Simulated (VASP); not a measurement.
# Gap, carriers and strain in CSO (Cm), part 8 of 11

Wanted: where the band edges of CSO lie, how heavy the carriers are and how strain moves the gap. The start is a computed cell from the Materials Project.

VASP 6.6.1, plane waves and PAW; the level of theory is named at each step.

So far. Step 12 (Bands of the strained cell, strain hydrostatic 0.5 %): On this path the gap is indirect, 4.92 eV, with the valence top at M and the conduction bottom between Γ and Y. The least direct gap is 5.00 eV. Step 14 (Bands of the strained cell, strain along x -0.5 %): The run ends at a pressure of -0.08 GPa, with forces up to 0.0015 eV/Å.

## 16. Bands of the strained cell, strain along x 0.5 %

Level of this step: PBEsol; plane waves and PAW (C, S, O) (VASP).

INCAR reads:

```
SYSTEM = CSO
PREC = Accurate
ENCUT = 520
EDIFF = 1E-06
NELM = 100
ISMEAR = 0
SIGMA = 0.02
LREAL = .FALSE.
ALGO = Normal
GGA = PS
NBANDS = 21
LORBIT = 11
LWAVE = .FALSE.
LCHARG = .FALSE.
KPAR = 4
ISIF = 2
```

POSCAR reads:

```
CSO
1.0
    2.6137195800     -3.6278610000      0.0000000000
    2.6137195800      3.6278610000      0.0000000000
   -0.9356449500      0.0000000000      4.1416230000
C S O
1 1 1
Direct
    0.5802796836      0.5802796836      0.2483586441
    0.3142532009      0.3142532009      0.9968398526
    0.7812781155      0.7812781155      0.4380805032
```

KPOINTS reads:

```
Automatic mesh
0
Gamma
8 8 8
0 0 0
```

KPOINTS_OPT reads:

```
Line mode
16
Line-mode
Reciprocal
  0.00000000   0.00000000   0.00000000 GAMMA
  0.37976474   0.37976474  -0.54645247 Y

  0.37976474   0.37976474  -0.54645247 Y
  0.43829074   0.43829074  -0.47790966 F

  0.43829074   0.43829074  -0.47790966 F
  0.32123874   0.32123874   0.38500472 H

  0.32123874   0.32123874   0.38500472 H
  0.00000000   0.00000000   0.50000000 Z

  0.00000000   0.00000000   0.50000000 Z
  0.50000000  -0.50000000   0.50000000 I

  0.50000000  -0.50000000   0.50000000 I
  0.56170926  -0.43829074   0.47790966 F1

  0.67876126  -0.32123874  -0.38500472 H1
  0.62023526  -0.37976474  -0.45354753 Y1

  0.62023526  -0.37976474  -0.45354753 Y1
  0.50000000  -0.50000000   0.00000000 X

  0.50000000  -0.50000000   0.00000000 X
  0.00000000   0.00000000   0.00000000 GAMMA

  0.00000000   0.00000000   0.00000000 GAMMA
  0.50000000   0.00000000  -0.50000000 N

  0.50000000   0.00000000   0.00000000 M
  0.00000000   0.00000000   0.00000000 GAMMA
```

The projector-augmented-wave data sets are C, S and O (PBE family, release 64).

Started as:

```console
$ mpirun -np 4 vasp_std
```

The log of the run:

```text
[... set-up lines as in an earlier step ...]
 entering main loop
       N       E                     dE             d eps       ncg     rms          rms(c)
DAV:   1     0.733117987402E+02    0.73312E+02   -0.66412E+03  6300   0.632E+02
DAV:   2    -0.160384452805E+02   -0.89350E+02   -0.83984E+02  8176   0.155E+02
DAV:   3    -0.217314132188E+02   -0.56930E+01   -0.56330E+01  7821   0.388E+01
DAV:   4    -0.217840074389E+02   -0.52594E-01   -0.52575E-01  7904   0.443E+00
[...]
DAV:  12    -0.205715521726E+02   -0.61791E-04   -0.34691E-05  7286   0.339E-02    0.119E-02
DAV:  13    -0.205715610849E+02   -0.89122E-05   -0.75091E-06  7952   0.143E-02    0.711E-03
DAV:  14    -0.205715616196E+02   -0.53476E-06   -0.32715E-07  6354   0.394E-03
   1 F= -.20571562E+02 E0= -.20571562E+02  d E =-.214484E-17
 Start KPOINTS_OPT (optional k-point list driver)
k-point batch [1-150\176]
       N       E                     dE             ncg
DAV:   1    -0.980199333010E+04   -0.74704E+05     6300
DAV:   2    -0.221924690836E+05   -0.12390E+05     8402
DAV:   3    -0.229917288757E+05   -0.79926E+03     7758
DAV:   4    -0.229989053707E+05   -0.71765E+01     7804
DAV:   5    -0.229990012587E+05   -0.95888E-01     7981
DAV:   6    -0.229990031606E+05   -0.19019E-02     8082
DAV:   7    -0.229990032061E+05   -0.45415E-04     7931
DAV:   8    -0.229990032071E+05   -0.10010E-05     5131
DAV:   9    -0.229990032072E+05   -0.15939E-06     5168
k-point batch [151-176\176]
       N       E                     dE             ncg
DAV:   1     0.531683427135E+05   -0.84176E+04     1092
DAV:   2     0.508847330414E+05   -0.22836E+04     1398
DAV:   3     0.507323753284E+05   -0.15236E+03     1358
DAV:   4     0.507309557237E+05   -0.14196E+01     1311
DAV:   5     0.507309372239E+05   -0.18500E-01     1427
DAV:   6     0.507309368677E+05   -0.35616E-03     1397
DAV:   7     0.507309368594E+05   -0.82738E-05     1406
DAV:   8     0.507309368593E+05   -0.18039E-06      892
```

Run time: 41 s. Hardware: 4 MPI ranks of Intel Xeon 6975P-C (Granite Rapids), shared host; peak memory 1.8 GiB; 2.1 min of CPU time.

OUTCAR, selected parts (step 16):

```text
  Total        0.0148003     -0.1098941     -0.0647244      0.0000000      0.0000000     -0.0231865
  in kB        0.3019063     -2.2416863     -1.3202866      0.0000000      0.0000000     -0.4729725
  external PRESSURE =      -1.0866888 kB  Pullay stress =       0.0000000 kB

 POSITION                                       TOTAL-FORCE (eV/Angst)
 -----------------------------------------------------------------------------------
      2.80100      0.00000      1.02861         0.000225      0.000000      0.000673
      0.71005      0.00000      4.12853         0.000395      0.000000     -0.001369
      3.67420      0.00000      1.81436        -0.000620      0.000000      0.000696
 -----------------------------------------------------------------------------------
    total drift:                               -0.000625      0.000000     -0.000500

  FREE ENERGIE OF THE ION-ELECTRON SYSTEM (eV)
  ---------------------------------------------------
  free  energy   TOTEN  =       -20.5715616196 eV

  energy  without entropy=      -20.5715616196  energy(sigma->0) =      -20.57156162

[... 2 parts as in an earlier step ...]

[... 1 further part left out ...]
[key lines of the parts left out:]
E-fermi :  -2.7210
```

The run ends at a pressure of -0.11 GPa, with forces up to 0.0014 eV/Å.

## 17. Strained cell, atoms relaxed

Edit INCAR of step 16 so:

```diff
@@ -10,3 +10,3 @@
 GGA = PS
-NBANDS = 21
+NBANDS = 14
 LORBIT = 11
@@ -15,2 +15,5 @@
 KPAR = 4
+IBRION = 2
+NSW = 30
 ISIF = 2
+EDIFFG = -0.003
```

POSCAR reads:

```
CSO
1.0
    2.6007160000     -3.6097216950      0.0000000000
    2.6007160000      3.6097216950      0.0000000000
   -0.9309900000      0.0000000000      4.1416230000
C S O
1 1 1
Direct
    0.5803402995      0.5803402995      0.2484106748
    0.3135718326      0.3135718326      0.9962053842
    0.7818988679      0.7818988679      0.4386629410
```

KPOINTS is that of step 16.

Started as:

```console
$ mpirun -np 4 vasp_std
```

The log of the run:

```text
[... set-up lines as in an earlier step ...]
 entering main loop
       N       E                     dE             d eps       ncg     rms          rms(c)
DAV:   1     0.846629727456E+02    0.84663E+02   -0.70003E+03  4200   0.947E+02
DAV:   2    -0.144356481309E+02   -0.99099E+02   -0.93493E+02  5918   0.203E+02
DAV:   3    -0.216993823588E+02   -0.72637E+01   -0.72206E+01  5028   0.610E+01
DAV:   4    -0.217813373963E+02   -0.81955E-01   -0.81923E-01  5142   0.774E+00
[...]
DAV:  12    -0.205715358402E+02   -0.59956E-04   -0.40126E-05  4752   0.521E-02    0.102E-02
DAV:  13    -0.205715465796E+02   -0.10739E-04   -0.95307E-06  5250   0.217E-02    0.405E-03
DAV:  14    -0.205715468931E+02   -0.31348E-06   -0.22823E-07  3912   0.494E-03
   1 F= -.20571547E+02 E0= -.20571547E+02  d E =-.205715E+02
[...]
2 F= -.20571546E+02 E0= -.20571546E+02  d E =0.134881E-05
[...]
3 F= -.20571547E+02 E0= -.20571547E+02  d E =-.359819E-06
[...]
4 F= -.20571547E+02 E0= -.20571547E+02  d E =0.264911E-06
[...]
5 F= -.20571547E+02 E0= -.20571547E+02  d E =-.434276E-07
[...]
reached required accuracy - stopping structural energy minimisation
```

Wall time 31 s (4 MPI ranks); peak memory 1.2 GiB.

From OUTCAR (step 17):

```text
  Total        0.0280190     -0.1115235     -0.0562693      0.0000000      0.0000000     -0.0181492
  in kB        0.5772923     -2.2977867     -1.1593503      0.0000000      0.0000000     -0.3739401
  external PRESSURE =      -0.9599482 kB  Pullay stress =       0.0000000 kB

 POSITION                                       TOTAL-FORCE (eV/Angst)
 -----------------------------------------------------------------------------------
      2.78731      0.00000      1.02884        -0.001106      0.000000      0.000013
      0.70364      0.00000      4.12592         0.000293      0.000000     -0.001754
      3.65855      0.00000      1.81675         0.000813      0.000000      0.001740
 -----------------------------------------------------------------------------------
    total drift:                                0.000339     -0.000000     -0.000231

  FREE ENERGIE OF THE ION-ELECTRON SYSTEM (eV)
  ---------------------------------------------------
  free  energy   TOTEN  =       -20.5715472963 eV

  energy  without entropy=      -20.5715472963  energy(sigma->0) =      -20.57154730

[... 2 parts as in an earlier step ...]

[... 2 further parts left out ...]
[key lines of the parts left out:]
E-fermi :  -2.6600
```

## 18. Bands of the strained cell

Edit INCAR of step 17 so:

```diff
@@ -10,3 +10,3 @@
 GGA = PS
-NBANDS = 14
+NBANDS = 21
 LORBIT = 11
@@ -15,5 +15,2 @@
 KPAR = 4
-IBRION = 2
-NSW = 30
 ISIF = 2
-EDIFFG = -0.003
```

POSCAR reads:

```
CSO
1.0
    2.6007160000     -3.6097216950      0.0000000000
    2.6007160000      3.6097216950      0.0000000000
   -0.9309900000      0.0000000000      4.1416230000
C S O
1 1 1
Direct
    0.5803358613      0.5803358613      0.2484138606
    0.3135878567      0.3135878567      0.9962093210
    0.7818872820      0.7818872820      0.4386558184
```

KPOINTS is that of step 17.

KPOINTS_OPT reads:

```
Line mode
16
Line-mode
Reciprocal
  0.00000000   0.00000000   0.00000000 GAMMA
  0.37977123   0.37977123  -0.54645479 Y

  0.37977123   0.37977123  -0.54645479 Y
  0.43771633   0.43771633  -0.47770404 F

  0.43771633   0.43771633  -0.47770404 F
  0.32182613   0.32182613   0.38479445 H

  0.32182613   0.32182613   0.38479445 H
  0.00000000   0.00000000   0.50000000 Z

  0.00000000   0.00000000   0.50000000 Z
  0.50000000  -0.50000000   0.50000000 I

  0.50000000  -0.50000000   0.50000000 I
  0.56228367  -0.43771633   0.47770404 F1

  0.67817387  -0.32182613  -0.38479445 H1
  0.62022877  -0.37977123  -0.45354521 Y1

  0.62022877  -0.37977123  -0.45354521 Y1
  0.50000000  -0.50000000   0.00000000 X

  0.50000000  -0.50000000   0.00000000 X
  0.00000000   0.00000000   0.00000000 GAMMA

  0.00000000   0.00000000   0.00000000 GAMMA
  0.50000000   0.00000000  -0.50000000 N

  0.50000000   0.00000000   0.00000000 M
  0.00000000   0.00000000   0.00000000 GAMMA
```

Started as:

```console
$ mpirun -np 4 vasp_std
```

The log of the run:

```text
[... set-up lines as in an earlier step ...]
 entering main loop
       N       E                     dE             d eps       ncg     rms          rms(c)
DAV:   1     0.727560932857E+02    0.72756E+02   -0.65870E+03  6300   0.631E+02
DAV:   2    -0.160989296160E+02   -0.88855E+02   -0.83586E+02  8239   0.155E+02
DAV:   3    -0.217312234721E+02   -0.56323E+01   -0.55743E+01  7793   0.387E+01
DAV:   4    -0.217826153253E+02   -0.51392E-01   -0.51372E-01  7944   0.438E+00
[...]
DAV:  12    -0.205715378301E+02   -0.60462E-04   -0.34038E-05  7286   0.335E-02    0.119E-02
DAV:  13    -0.205715466501E+02   -0.88200E-05   -0.74135E-06  7994   0.142E-02    0.726E-03
DAV:  14    -0.205715471766E+02   -0.52650E-06   -0.32510E-07  6368   0.392E-03
   1 F= -.20571547E+02 E0= -.20571547E+02  d E =-.172360E-24
 Start KPOINTS_OPT (optional k-point list driver)
k-point batch [1-150\176]
       N       E                     dE             ncg
DAV:   1    -0.974462335620E+04   -0.75866E+05     6308
DAV:   2    -0.220937953523E+05   -0.12349E+05     8221
DAV:   3    -0.228870800367E+05   -0.79328E+03     7784
DAV:   4    -0.228942210918E+05   -0.71411E+01     7719
DAV:   5    -0.228943161524E+05   -0.95061E-01     7950
DAV:   6    -0.228943180070E+05   -0.18545E-02     8073
DAV:   7    -0.228943180506E+05   -0.43616E-04     7930
DAV:   8    -0.228943180515E+05   -0.95061E-06     5072
k-point batch [151-176\176]
       N       E                     dE             ncg
DAV:   1     0.532656300402E+05   -0.79901E+04     1092
DAV:   2     0.510547732327E+05   -0.22109E+04     1382
DAV:   3     0.509102529210E+05   -0.14452E+03     1355
DAV:   4     0.509089194704E+05   -0.13335E+01     1308
DAV:   5     0.509089023370E+05   -0.17133E-01     1427
DAV:   6     0.509089020111E+05   -0.32596E-03     1417
DAV:   7     0.509089020036E+05   -0.75038E-05     1430
DAV:   8     0.509089020034E+05   -0.16077E-06      861
```

It took 38 s on 4 MPI ranks; peak memory 1.8 GiB; 2 min of CPU time.

Parts of OUTCAR (step 18):

```text
  Total        0.0283040     -0.1092831     -0.0555468      0.0000000      0.0000000     -0.0196331
  in kB        0.5831644     -2.2516267     -1.1444650      0.0000000      0.0000000     -0.4045131
  external PRESSURE =      -0.9376424 kB  Pullay stress =       0.0000000 kB

 POSITION                                       TOTAL-FORCE (eV/Angst)
 -----------------------------------------------------------------------------------
      2.78731      0.00000      1.02884        -0.000770      0.000000      0.000271
      0.70364      0.00000      4.12592         0.000342      0.000000     -0.001560
      3.65855      0.00000      1.81675         0.000428      0.000000      0.001289
 -----------------------------------------------------------------------------------
    total drift:                               -0.000415     -0.000000     -0.000528

  FREE ENERGIE OF THE ION-ELECTRON SYSTEM (eV)
  ---------------------------------------------------
  free  energy   TOTEN  =       -20.5715471766 eV

  energy  without entropy=      -20.5715471766  energy(sigma->0) =      -20.57154718

[... 2 parts as in an earlier step ...]

[... 1 further part left out ...]
[key lines of the parts left out:]
E-fermi :  -2.6477
```

Electronic bands along the path, in eV, zero at the valence-band top; v1 is the highest filled band, c1 the lowest empty one:

| point | v4 | v3 | v2 | v1 | c1 | c2 | c3 | c4 |
| --- | --- | --- | --- | --- | --- | --- | --- | --- |
| Γ | -4.12 | -3.93 | -0.17 | -0.05 | 4.96 | 5.01 | 5.61 | 8.53 |
| 0.47 of the way | -4.24 | -4.02 | -0.17 | -0.10 | 5.02 | 5.15 | 6.98 | 8.40 |
| Y | -4.41 | -4.18 | -0.33 | -0.29 | 5.34 | 5.48 | 7.41 | 9.20 |
| 0.47 of the way | -4.41 | -4.29 | -0.39 | -0.37 | 5.46 | 5.61 | 7.59 | 9.19 |
| F | -4.42 | -4.36 | -0.45 | -0.44 | 5.58 | 5.73 | 7.77 | 9.18 |
| 0.47 of the way | -4.39 | -4.16 | -0.31 | -0.16 | 5.15 | 5.49 | 7.71 | 9.12 |
| H | -4.39 | -4.04 | -0.20 | -0.12 | 5.14 | 5.25 | 7.20 | 9.24 |
| 0.47 of the way | -4.25 | -4.23 | -0.16 | -0.06 | 5.12 | 5.37 | 7.59 | 8.71 |
| Z | -4.23 | -4.17 | -0.48 | 0.00 | 5.22 | 5.66 | 7.95 | 8.54 |
| 0.53 of the way | -4.32 | -4.30 | -0.48 | -0.25 | 5.45 | 5.76 | 8.07 | 8.72 |
| I | -4.43 | -4.35 | -0.50 | -0.45 | 5.63 | 5.78 | 7.83 | 9.14 |
| 0.47 of the way | -4.43 | -4.36 | -0.49 | -0.45 | 5.62 | 5.77 | 7.82 | 9.15 |
| F1 | -4.42 | -4.36 | -0.45 | -0.44 | 5.58 | 5.73 | 7.77 | 9.18 |
| jump to H1 | -4.39 | -4.04 | -0.20 | -0.12 | 5.14 | 5.25 | 7.20 | 9.24 |
| 0.47 of the way | -4.40 | -4.08 | -0.25 | -0.19 | 5.21 | 5.34 | 7.25 | 9.21 |
| Y1 | -4.41 | -4.18 | -0.33 | -0.29 | 5.34 | 5.48 | 7.41 | 9.20 |
| 0.53 of the way | -4.29 | -4.02 | -0.25 | -0.24 | 5.13 | 5.25 | 7.28 | 9.39 |
| X | -4.16 | -3.97 | -0.20 | -0.17 | 4.94 | 5.24 | 7.10 | 9.15 |
| 0.47 of the way | -4.14 | -3.95 | -0.19 | -0.15 | 4.97 | 5.05 | 6.75 | 8.50 |
| Γ | -4.12 | -3.93 | -0.17 | -0.05 | 4.96 | 5.01 | 5.61 | 8.53 |
| 0.47 of the way | -4.22 | -3.95 | -0.18 | -0.09 | 4.98 | 5.06 | 6.75 | 8.38 |
| N | -4.27 | -4.04 | -0.15 | -0.05 | 5.02 | 5.29 | 7.18 | 8.63 |
| jump to M | -4.28 | -4.15 | -0.39 | 0.00 | 5.13 | 5.48 | 7.97 | 8.64 |
| 0.47 of the way | -4.20 | -4.11 | -0.26 | -0.07 | 5.05 | 5.24 | 6.64 | 8.59 |
| Γ | -4.12 | -3.93 | -0.17 | -0.05 | 4.96 | 5.01 | 5.61 | 8.53 |

Of the projections kept (C, S, O), the largest for each band there; the rest of the weight can lie on other orbitals:

```csv
point,v4,v3,v2,v1,c1,c2,c3,c4
Γ,O 0.64,S 0.47,S 0.72,S 0.70,C 0.42,C 0.46,S 0.66,C 0.47
Y,O 0.61,S 0.49,S 0.66,S 0.64,C 0.51,C 0.53,S 0.48,S 0.40
F,O 0.61,O 0.39,S 0.66,S 0.66,C 0.48,C 0.48,S 0.48,C 0.58
H,O 0.61,S 0.47,S 0.65,S 0.63,C 0.55,C 0.58,S 0.49,S 0.54
Z,O 0.45,O 0.64,S 0.67,S 0.70,C 0.47,C 0.47,S 0.61,C 0.47
I,O 0.61,O 0.45,S 0.66,S 0.66,C 0.48,C 0.47,S 0.48,C 0.65
```

The path shows an indirect gap of 4.90 eV (valence top at M, conduction bottom between Γ and Y). The least direct gap is 4.98 eV.

## 19. Strained cell, atoms relaxed

Edit INCAR of step 18 so:

```diff
@@ -10,3 +10,3 @@
 GGA = PS
-NBANDS = 21
+NBANDS = 14
 LORBIT = 11
@@ -15,2 +15,5 @@
 KPAR = 4
+IBRION = 2
+NSW = 30
 ISIF = 2
+EDIFFG = -0.003
```

POSCAR reads:

```
CSO
1.0
    2.6007160000     -3.6460003050      0.0000000000
    2.6007160000      3.6460003050      0.0000000000
   -0.9309900000      0.0000000000      4.1416230000
C S O
1 1 1
Direct
    0.5803402995      0.5803402995      0.2484106748
    0.3135718326      0.3135718326      0.9962053842
    0.7818988679      0.7818988679      0.4386629410
```

KPOINTS is that of step 18.

Started as:

```console
$ mpirun -np 4 vasp_std
```

The log of the run:

```text
[... set-up lines as in an earlier step ...]
 entering main loop
       N       E                     dE             d eps       ncg     rms          rms(c)
DAV:   1     0.879838391961E+02    0.87984E+02   -0.70443E+03  4208   0.946E+02
DAV:   2    -0.139461783531E+02   -0.10193E+03   -0.96027E+02  6044   0.205E+02
DAV:   3    -0.216920990072E+02   -0.77459E+01   -0.76954E+01  4962   0.623E+01
DAV:   4    -0.217818191397E+02   -0.89720E-01   -0.89677E-01  5148   0.806E+00
[...]
DAV:  12    -0.205708603294E+02   -0.61386E-04   -0.40705E-05  4788   0.526E-02    0.102E-02
DAV:  13    -0.205708714104E+02   -0.11081E-04   -0.97741E-06  5208   0.220E-02    0.405E-03
DAV:  14    -0.205708717333E+02   -0.32291E-06   -0.23402E-07  3954   0.497E-03
   1 F= -.20570872E+02 E0= -.20570872E+02  d E =-.205709E+02
[...]
N       E                     dE             d eps       ncg     rms          rms(c)
DAV:   1    -0.205708712107E+02    0.19969E-06   -0.16635E-04  4212   0.104E-01    0.115E-02
DAV:   2    -0.205708712937E+02   -0.83005E-07   -0.46921E-06  5460   0.191E-02
   2 F= -.20570871E+02 E0= -.20570871E+02  d E =0.439597E-06
 trial-energy change:    0.000000  1 .order    0.000001   -0.000001    0.000003
 step:   0.3377(harm=  0.3377)  dis= 0.00006  next Energy=   -20.570872 (dE=-0.233E-06)
[...]
N       E                     dE             d eps       ncg     rms          rms(c)
DAV:   1    -0.205708721621E+02   -0.95136E-06   -0.73771E-05  4212   0.697E-02    0.795E-03
DAV:   2    -0.205708721890E+02   -0.26900E-07   -0.22679E-06  4368   0.132E-02
   3 F= -.20570872E+02 E0= -.20570872E+02  d E =-.455659E-06
[...]
reached required accuracy - stopping structural energy minimisation
```

Elapsed: 24 s, on 4 MPI ranks; peak memory 1.2 GiB; 76 s of CPU time.

From OUTCAR (step 19):

```text
  Total        0.0279825     -0.1142458     -0.0583165      0.0000000      0.0000000     -0.0180832
  in kB        0.5708038     -2.3304554     -1.1895747      0.0000000      0.0000000     -0.3688716
  external PRESSURE =      -0.9830754 kB  Pullay stress =       0.0000000 kB

 POSITION                                       TOTAL-FORCE (eV/Angst)
 -----------------------------------------------------------------------------------
      2.78731      0.00000      1.02883        -0.001944      0.000000     -0.000705
      0.70363      0.00000      4.12593         0.001112      0.000000     -0.000850
      3.65856      0.00000      1.81675         0.000832      0.000000      0.001556
 -----------------------------------------------------------------------------------
    total drift:                                0.000028     -0.000000     -0.000219

  FREE ENERGIE OF THE ION-ELECTRON SYSTEM (eV)
  ---------------------------------------------------
  free  energy   TOTEN  =       -20.5708721890 eV

  energy  without entropy=      -20.5708721890  energy(sigma->0) =      -20.57087219

[... 2 parts as in an earlier step ...]

[... 2 further parts left out ...]
[key lines of the parts left out:]
E-fermi :  -2.7098
```

(Continued in part 9 of 11.)

[Lines on the potential files, build, host, timing and source positions are cut from VASP's logs without a mark.]

[Logs are printed without paths, hosts, clocks, repeated set-up lines and the standing remarks that a program may print on its own settings, such as how far it seeks lower states.]

[Hosts, paths, dates, database ids (printed as entryN), source tags and the programs' standing remarks are cut or masked in the printed files.]

[In band tables of VASP the shares of atoms and orbitals are scaled to a sum of 1 inside the atoms' spheres.]

[Gaps and slopes under strain along one axis are those of the sampled path and mesh points; where strain splits equal valleys, another of them can be the edge.]
